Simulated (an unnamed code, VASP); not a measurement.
# ZrS2: VASP beside the unnamed code, part 3 of 3

Aim: how closely do two programs agree when they are given the same cell, functional and k mesh? The cell is taken from a series of runs on this material, whose earlier steps may have relaxed, scaled, displaced or heated it; both programs get it as it stands.

VASP 6.6.1 and the unnamed code.

So far: Set-up; VASP: zone-centre phonons, LDA.

## (3) the unnamed code: zone-centre phonons, LDA

Level of this step: the unnamed code beside VASP: Kohn-Sham DFT, plane waves, LDA (unnamed code).

The unnamed code runs on its default PAW (the set named soft_2) files.

The same cell, functional (in two slightly different forms) and mesh now go to the unnamed code, which takes its cutoff from its data sets.

Contents of input.yaml:

```yaml
crystal:
  lattice:
    - [3.5956445973, -2.8e-09, 0.0]
    - [-1.7978222962, 3.1139195657, 0.0]
    - [0.0, 0.0, 5.6525227379]
  atoms:
    - { symbol: Zr, position: [0.0, 0.0, 0.0] }
    - { symbol: S, position: [0.6666666667, 0.3333333333, 0.7432274146] }
    - { symbol: S, position: [0.3333333333, 0.6666666667, 0.2567725854] }
kpoints:
  mp_grid: { grid: [10, 10, 6] }
hamiltonian:
  xc: lda
scf:
  occupations: { method: fixed }
output:
  eigenvalues: true
phonons:
  method: dfpt
  qmesh: [2, 2, 2]
  temperatures: { t_max: 1000, t_step: 50 }
  qpath:
    path:
      - [[0.0, 0.0, 0.0], [0.5, 0.0, 0.0], [0.33333333, 0.33333333, 0.0], [0.0, 0.0, 0.0], [0.0, 0.0, 0.5], [0.5, 0.0, 0.5], [0.33333333, 0.33333333, 0.5], [0.0, 0.0, 0.5]]
      - [[0.5, 0.0, 0.5], [0.5, 0.0, 0.0]]
      - [[0.33333333, 0.33333333, 0.5], [0.33333333, 0.33333333, 0.0]]
    npoints: 12
```

Launch:

```
dft run input.yaml --threads 4 --pin off --max-ram 17408MiB --backend cpu --events-out ev --progress --plain --runs-dir out
```

Numbers of over 12 decimals in the logs are rounded to 6 here.

Output:

```text
Warning: phonons: the dynamical matrix that this run interpolates holds no multipole term above the dipole-dipole one, and a site of this crystal is no centre of inversion, so its interpolated transverse optical and acoustic branches and sound speeds can stay off near Gamma, and the density of states and the thermodynamics with them. What a run solves at a wave vector of phonons.qpoints, Gamma apart, where the deck admits one, is free of this, and under fd what a larger phonons.supercell samples
Engine: dft, aarch64-unknown-linux-gnu
Pseudopotentials: kind: paw
Pseudopotential: Zr, paw, valence charge 12, recommended cutoff 420 eV (normal), Zr.paw
Pseudopotential: S, paw, valence charge 6, recommended cutoff 420 eV (normal), S.paw
Functional definition: SPW92
  exchange = slater_x
  correlation = pw_c
Crystal: 3 atoms, lattice volume = 63.289 Å³
Basis set: ecut = 420 eV, 1231 PW (Γ), exchange–correlation on 50×50×80 points (8 copies of the dense FFT grid, shifted against one another)
Bands: 16, of which v1, the nominal top of the filled ones, is band 12 counted from 1 (11 counted from 0)
Symmetry: 12 space group operations
k-points: 72 of 600
Non-local potential: Zr, projectors of the file, l = 0: 3, l = 1: 2, l = 2: 2, l = 3: 2
Non-local potential: S, projectors of the file, l = 0: 2, l = 1: 2, l = 2: 2
PAW form: soft (Blöchl's): semilocal exchange-correlation on the pseudo side does not see the compensation charge
PAW frozen core: Zr, regenerated for the run's functional, and the local potential with it (the file was generated under x = pbe(κ = 0.804, μ = 0.219515), c = pbe(β = 0.066725))
PAW frozen core: S, regenerated for the run's functional, and the local potential with it (the file was generated under x = pbe(κ = 0.804, μ = 0.219515), c = pbe(β = 0.066725))
PAW one-centre angular grid: Zr, 590 points (default); XC on 64 Gauss nodes
PAW one-centre angular grid: S, 110 points (default); XC on 64 Gauss nodes
Initial density: superposition of atomic densities (neutral atoms: chi_scale 0, normalization atom), corrected by the library's trained network
Initial wavefunctions: pseudopotential atomic-orbital guess
Functional: x = slater, c = lda
SCF iter   1: F=—  HF=-5821.283660 eV  |F-HF|=—  |Δ(HF+E_count)|=         —  Δρ=6.65e-3  dr2=4.06e-2  ethr=1.77e-3  ⟨swp⟩=4.6  Hψ=5644  notcnv=0  defer=113
preconditioner: auto → Resta (q_TF=auto, 2.321 Å⁻¹)  ε∞=6.6  [insulator: Δε(μ)=0.388 eV  Ē_g=7.883 eV  n_scr=22 (ndim 8)  ℏωp=18.7 eV  f_vac=0.007  ε∞_Penn≈6.6]
SCF iter   2: F=—  HF=-5821.276347 eV  |F-HF|=—  |Δ(HF+E_count)|=   7.31e-3  Δρ=2.97e-3  dr2=2.76e-3  ethr=1.69e-4  ⟨swp⟩=2.0  Hψ=1869  notcnv=0  defer=144
SCF iter   3: F=—  HF=-5821.275881 eV  |F-HF|=—  |Δ(HF+E_count)|=   4.66e-4  Δρ=1.31e-3  dr2=6.87e-4  ethr=1.15e-5  ⟨swp⟩=1.0  Hψ=1153  notcnv=0  defer=144
SCF iter   4: F=—  HF=-5821.275788 eV  |F-HF|=—  |Δ(HF+E_count)|=   9.31e-5  Δρ=1.39e-4  dr2=2.23e-5  ethr=2.86e-6  ⟨swp⟩=1.6  Hψ=1432  notcnv=0  defer=2
SCF iter   5: F=—  HF=-5821.275790 eV  |F-HF|=—  |Δ(HF+E_count)|=   1.34e-6  Δρ=3.70e-5  dr2=1.04e-6  ethr=9.29e-8  ⟨swp⟩=2.5  Hψ=1760  notcnv=0
SCF iter   6: F=—  HF=-5821.275790 eV  |F-HF|=—  |Δ(HF+E_count)|=   6.40e-7  Δρ=5.34e-6  dr2=2.36e-8  ethr=4.33e-9  ⟨swp⟩=2.0  Hψ=1685  notcnv=0
SCF iter   7: F=—  HF=-5821.275790 eV  |F-HF|=—  |Δ(HF+E_count)|=   1.07e-8  Δρ=1.04e-6  dr2=9.66e-10  ethr=9.83e-11  ⟨swp⟩=2.7  Hψ=1863  notcnv=0
SCF iter   8: F=—  HF=-5821.275790 eV  |F-HF|=—  |Δ(HF+E_count)|=  3.00e-10  Δρ=2.42e-7  dr2=4.27e-11  ethr=4.02e-12  ⟨swp⟩=2.4  Hψ=1716  notcnv=0
SCF iter   9: F=-5821.275790 eV  HF=-5821.275790 eV  |F-HF|=2.73e-12  |Δ(HF+E_count)|=  5.46e-12  Δρ=4.90e-8  dr2=1.66e-12  ethr=1.00e-12  ⟨swp⟩=6.0  Hψ=5616  notcnv=0
SCF 1 converged in 9 iterations: F = -5821.275790 eV  dr2 = 1.66e-12
  greatest PAW one-centre occupation: 0.997 electrons in one spin orbital (limit 2), on the Zr atom at site 0 (counted from 0), in its partial waves of l = 0
k-points: 172 of 600 (irreducible under 2 space group operations, time reversal used)
Initial density: read from a saved state, or passed on in memory by an earlier SCF of this step, an earlier step, the calling program or the single point that the run made first
iter 1 solved again at ethr=6.25e-8 eV; its pass at ethr=3.10e-3 eV (dr2=1.50e-5 eV) is discarded
SCF iter   1: F=—  HF=-5821.275789 eV  |F-HF|=—  |Δ(HF+E_count)|=         —  Δρ=1.87e-7  dr2=3.65e-11  ethr=6.25e-8  ⟨swp⟩=3.0  Hψ=21356  notcnv=0  defer=344
eigensolver tolerance schedule: the retry pair's looser diagonalisation over-reported the residual by 410580.37 of it (diagonalisation noise at an unbounded share of the residual, at the tolerance the schedule requests for it); recorded, not acted on — ethr = c·dr2/N_el stays at c = 1.0e-1
preconditioner: auto → Resta (q_TF=auto, 2.321 Å⁻¹)  ε∞=6.5  [insulator: Δε(μ)=0.466 eV  Ē_g=7.949 eV  n_scr=22 (ndim 8)  ℏωp=18.7 eV  f_vac=0.004  ε∞_Penn≈6.5]
SCF iter   2: F=—  HF=-5821.275790 eV  |F-HF|=—  |Δ(HF+E_count)|=   8.25e-7  Δρ=1.48e-7  dr2=3.14e-11  ethr=1.00e-12  ⟨swp⟩=6.1  Hψ=11809  notcnv=0
SCF iter   3: F=-5821.275790 eV  HF=-5821.275790 eV  |F-HF|=5.46e-12  |Δ(HF+E_count)|=  4.55e-12  Δρ=8.21e-8  dr2=8.36e-12  ethr=1.00e-12  ⟨swp⟩=1.0  Hψ=6192  notcnv=0
[...]
NSCF: frozen V_eff on 344 k-points
DFPT response loops at q = (0, 0, -0.5) (fractional): mixed as the last ones told, above
NSCF: frozen V_eff on 344 k-points
DFPT response loops at q = (0, -0.5, 0) (fractional): mixed as the last ones told, above
NSCF: frozen V_eff on 344 k-points
DFPT response loops at q = (0, -0.5, -0.5) (fractional): mixed as the last ones told, above
SCF converged after 9 iterations
Free energy (F): -5821.275790 eV
Harris-Foulkes:  -5821.275790 eV  (|F-HF|=2.73e-12)
Internal energy: -5821.275790 eV  (E = F + TS)
E sigma→0 (E₀):  -5821.275790 eV
Fermi energy:    8.062708 eV
--- Per-component energies (eV) ---
  E_band       = -146.678491
  E_kinetic    = 549.924461
  E_local      = -1204.602064  (includes V_loc(G=0)·N_el)
  E_nonlocal   = 141.059451
  E_hartree    = 414.412476
  E_xc         = -354.622438
  E_vxc        = -368.143432  (∫ρ·V_xc dr)
  E_paw        = -3986.196309  (= ΣΔE_a)
  E_vpaw       = -93.741873  (= ΣTr[D̂ρ^β])
  E_aug_tail   = 0.000025  (compensation charges beyond the density's cutoff)
  E_ewald      = -1381.928188
  E_core_change = 0.676796  (= ΣΔE_core)
  E_smearing   = -0.000000  (= −TS)
  E_closure    = -0.000000  (closes the sum)
  Σ components = -5821.275790   (vs F -5821.275790, Δ=0.00e0)
--- Band table (eV; the first three rows and the last of 72) ---
  k-point 0: bands = [... 8 lower, 4.9674, 7.8235, 7.8235, 8.0627, 9.3573, 9.3573, 10.0469, 12.7078]
  k-point 1: bands = [... 8 lower, 4.9833, 7.4941, 7.7639, 7.7639, 9.3424, 9.3424, 10.2618, 12.8509]
  k-point 2: bands = [... 8 lower, 5.0164, 6.4253, 7.6485, 7.6485, 9.3116, 9.3116, 10.4674, 13.1577]
  k-point 71: bands = [... 8 lower, 4.9123, 5.4503, 6.0360, 6.0978, 10.0748, 10.4275, 11.0081, 13.3010]
--- Phonons (Γ-DFPT): 4 representative perturbations + reference (Σ response iterations 12) ---
  ASR residual: 2.387e-5 → 0.000e0 eV/Å²; symmetrization residual: 3.564e-6 eV/Å²
  ASR residual per site (eV/Å²): 2.39e-5 2.11e-5 2.11e-5
  Γ frequencies (cm⁻¹): 0.00 0.00 0.00 164.75 164.75 255.18 255.18 320.93 326.17
  Unit cell's response to a homogeneous field: 3 representative field directions (Σ response iterations 15)
  ε∞ (high-frequency dielectric tensor):
       13.143989    -0.000000    -0.000000
       -0.000000    13.143989     0.000000
       -0.000000     0.000000     7.491100
  ε⁰ (static dielectric tensor): not given — the deck does not say what the cell's rigid motions are, and on a molecule in a box or a wire the rigid rotations would enter the sum over the modes at Γ. For a crystal or a slab, whose only rigid motions are the translations, set phonons.rigid_motions: translations.
  Born effective charges Z* (e; rows j = field, columns β = displacement):
    site 0:
         7.03689   -0.00000    0.00000
        -0.00000    7.03689   -0.00000
         0.00000   -0.00000    2.22876
    site 1:
        -3.51844    0.00000   -0.00000
         0.00000   -3.51844    0.00000
        -0.00000    0.00000   -1.11438
    site 2:
        -3.51844    0.00000    0.00000
         0.00000   -3.51844    0.00000
         0.00000    0.00000   -1.11438
  Z* charge neutrality: 5.261e-3 e pre-enforcement
  solved inside a basis spanned on the 10×10×6 k-mesh, on 12×12×8 k-points, its susceptibility summed on 18×18×10: ε∞ is read to err by 5.7e-2, Z* by 6.7e-2 e; Z* is corrected for what the basis lacks
  optical modes at Γ without the LO–TO term, one row a degenerate level:
      ω (cm⁻¹)  modes    IR ((D/Å)²/amu)
        164.75      2            60.6805
        255.18      2             0.0000
        320.93      1             0.0000
        326.17      1             3.0436
  optical modes at Γ + LO–TO along q̂ = [1.0000, 0.0000, 0.0000]:
      ω (cm⁻¹)  modes    IR ((D/Å)²/amu)
        164.75      1            30.3403
        255.18      2             0.0000
        320.93      1             0.0000
        323.93      1            30.3403
        326.17      1             3.0436
  optical modes at Γ + LO–TO along q̂ = [0.0000, 1.0000, 0.0000]:
      ω (cm⁻¹)  modes    IR ((D/Å)²/amu)
        164.75      1            30.3403
        255.18      2             0.0000
        320.93      1             0.0000
        323.93      1            30.3403
        326.17      1             3.0436
  optical modes at Γ + LO–TO along q̂ = [0.0000, 0.0000, 1.0000]:
      ω (cm⁻¹)  modes    IR ((D/Å)²/amu)
        164.75      2            60.6805
        255.18      2             0.0000
        320.93      1             0.0000
        346.53      1             3.0436
--- Phonons (arbitrary-q DFPT): 4 irreducible q on the 2×2×2 mesh ---
  q = [0.0000, 0.0000, 0.0000] (star 1, of the zone-centre solve; hermiticity 4.84e-7, symmetrization 3.55e-9): -0.00 0.00 0.00 164.75 164.75 255.18 255.18 320.93 326.17
  q = [0.0000, 0.0000, -0.5000] (star 1, 4 solved perturbations in 488 linear systems a pass and spin channel, the states on 172 of 600 k-point pairs; hermiticity 4.97e-7, symmetrization 6.15e-8): 32.11 32.11 65.28 170.87 170.87 253.16 253.16 315.15 347.94
  q = [0.0000, -0.5000, 0.0000] (star 3, 6 solved perturbations on 172 of 600 k-point pairs; hermiticity 3.35e-7, symmetrization 8.09e-9): 72.52 114.39 191.94 194.56 242.83 260.62 277.51 320.35 329.77
  q = [0.0000, -0.5000, -0.5000] (star 3, 6 solved perturbations on 172 of 600 k-point pairs; hermiticity 3.20e-7, symmetrization 7.79e-9): 70.25 113.34 186.63 195.32 244.12 259.13 280.03 320.53 322.55
  sum rule: each row above includes the acoustic sum rule's correction from the zone centre's row sums; it moved no ω² by more than (0.42 cm⁻¹)²
  mesh force constants: q→R imaginary residual 2.68e-17; ASR residual 2.387e-5 → 0.000e0 eV/Å²; symmetrization residual 4.441e-15 eV/Å²
  interpolated dispersion: 112 rows × 9 modes
  density of states and harmonic sums: on the 20×20×12 q-mesh, interpolated from the force constants of a 2×2×2 supercell (with the dipole–dipole term)
  largest difference from the sums on the solved wave vectors: F 2.74e-2 eV, S 5.98e-5 and C_V 3.20e-5 eV/K
  zero-point energy: 0.122185 eV/cell   skipped modes (ω ≤ 0): 3   left out of the sums: 6.94e-5 of the cell's modes: C_V's classical limit lies that fraction below 3 k_B per atom; for a crystal, a wire or a layer, F and S can be off by more, and a phonons.interpolated_qmesh denser along its periods is the remedy for the sampling
```

Run time: 2.4 min. Hardware: 4 threads of Arm Neoverse V1, shared host; peak memory 1.3 GiB.

In the SCF lines HF is the Harris–Foulkes energy and dr2 the Hartree energy of the density residual, in eV; the loop may stop once dr2 is under the threshold and the program's other checks hold. Hψ counts applications of the Hamiltonian.

## (4) Differences

Known differences besides the potentials themselves: the two LDA forms differ slightly; fixed occupations in the unnamed code, narrow Gaussian smearing in VASP; VASP's run holds the zone centre alone; VASP's response is taken on the typed mesh, the unnamed code refines its own for the field response alone; the cutoff is 420 eV in the unnamed code and 500 eV in VASP; VASP's log shows a relativistic correction to its local exchange, the unnamed code's none. Total energies have different zeros and are not compared.

The two programs side by side:

```csv
quantity,unnamed code,VASP,difference
ε∞ xx,13.14,13.71,-4.10 %
ε∞ yy,13.14,13.71,-4.10 %
ε∞ zz,7.49,7.50,-0.14 %
Born charge of Zr1 (mean of the diagonal) (e),5.43,5.53,-0.10
Born charge of S2 (mean of the diagonal) (e),-2.72,-2.76,+0.05
optical mode 1 to 2 (cm⁻¹),164.8,167.1,-1.39 %
optical mode 3 to 4 (cm⁻¹),255.2,255.7,-0.20 %
optical mode 5 (cm⁻¹),320.9,321.4,-0.16 %
optical mode 6 (cm⁻¹),326.2,327.0,-0.26 %
```

Modes are paired by rising frequency, not by their patterns, so a pair may set unlike modes beside each other; they are those without the splitting of longitudinal modes.

## (5) What came out

- r.m.s. difference of the optical zone-centre modes, each program's sorted by frequency (zone-centre phonons, LDA): 1.4 cm⁻¹
- difference in ε∞ xx (zone-centre phonons, LDA): -4.1 %

In words: The r.m.s. difference of the optical zone-centre modes, each program's sorted by frequency is 1.4 cm⁻¹ (zone-centre phonons, LDA). Among the rows given in per cent, the largest difference of the zone-centre phonons, LDA pair is in ε∞ xx, -4.1 %. How closely two codes agree says nothing of how well the functional describes the real material.

[Lines on the potential files, build, host, timing and source positions are cut from VASP's logs without a mark.]

[Logs are printed without paths, hosts, clocks, repeated set-up lines and the standing remarks that a program may print on its own settings, such as how far it seeks lower states.]

[Hosts, paths, dates, database ids (printed as entryN), source tags and the programs' standing remarks are cut or masked in the printed files.]

[VASP runs that did not converge can be left out without a line of their own.]
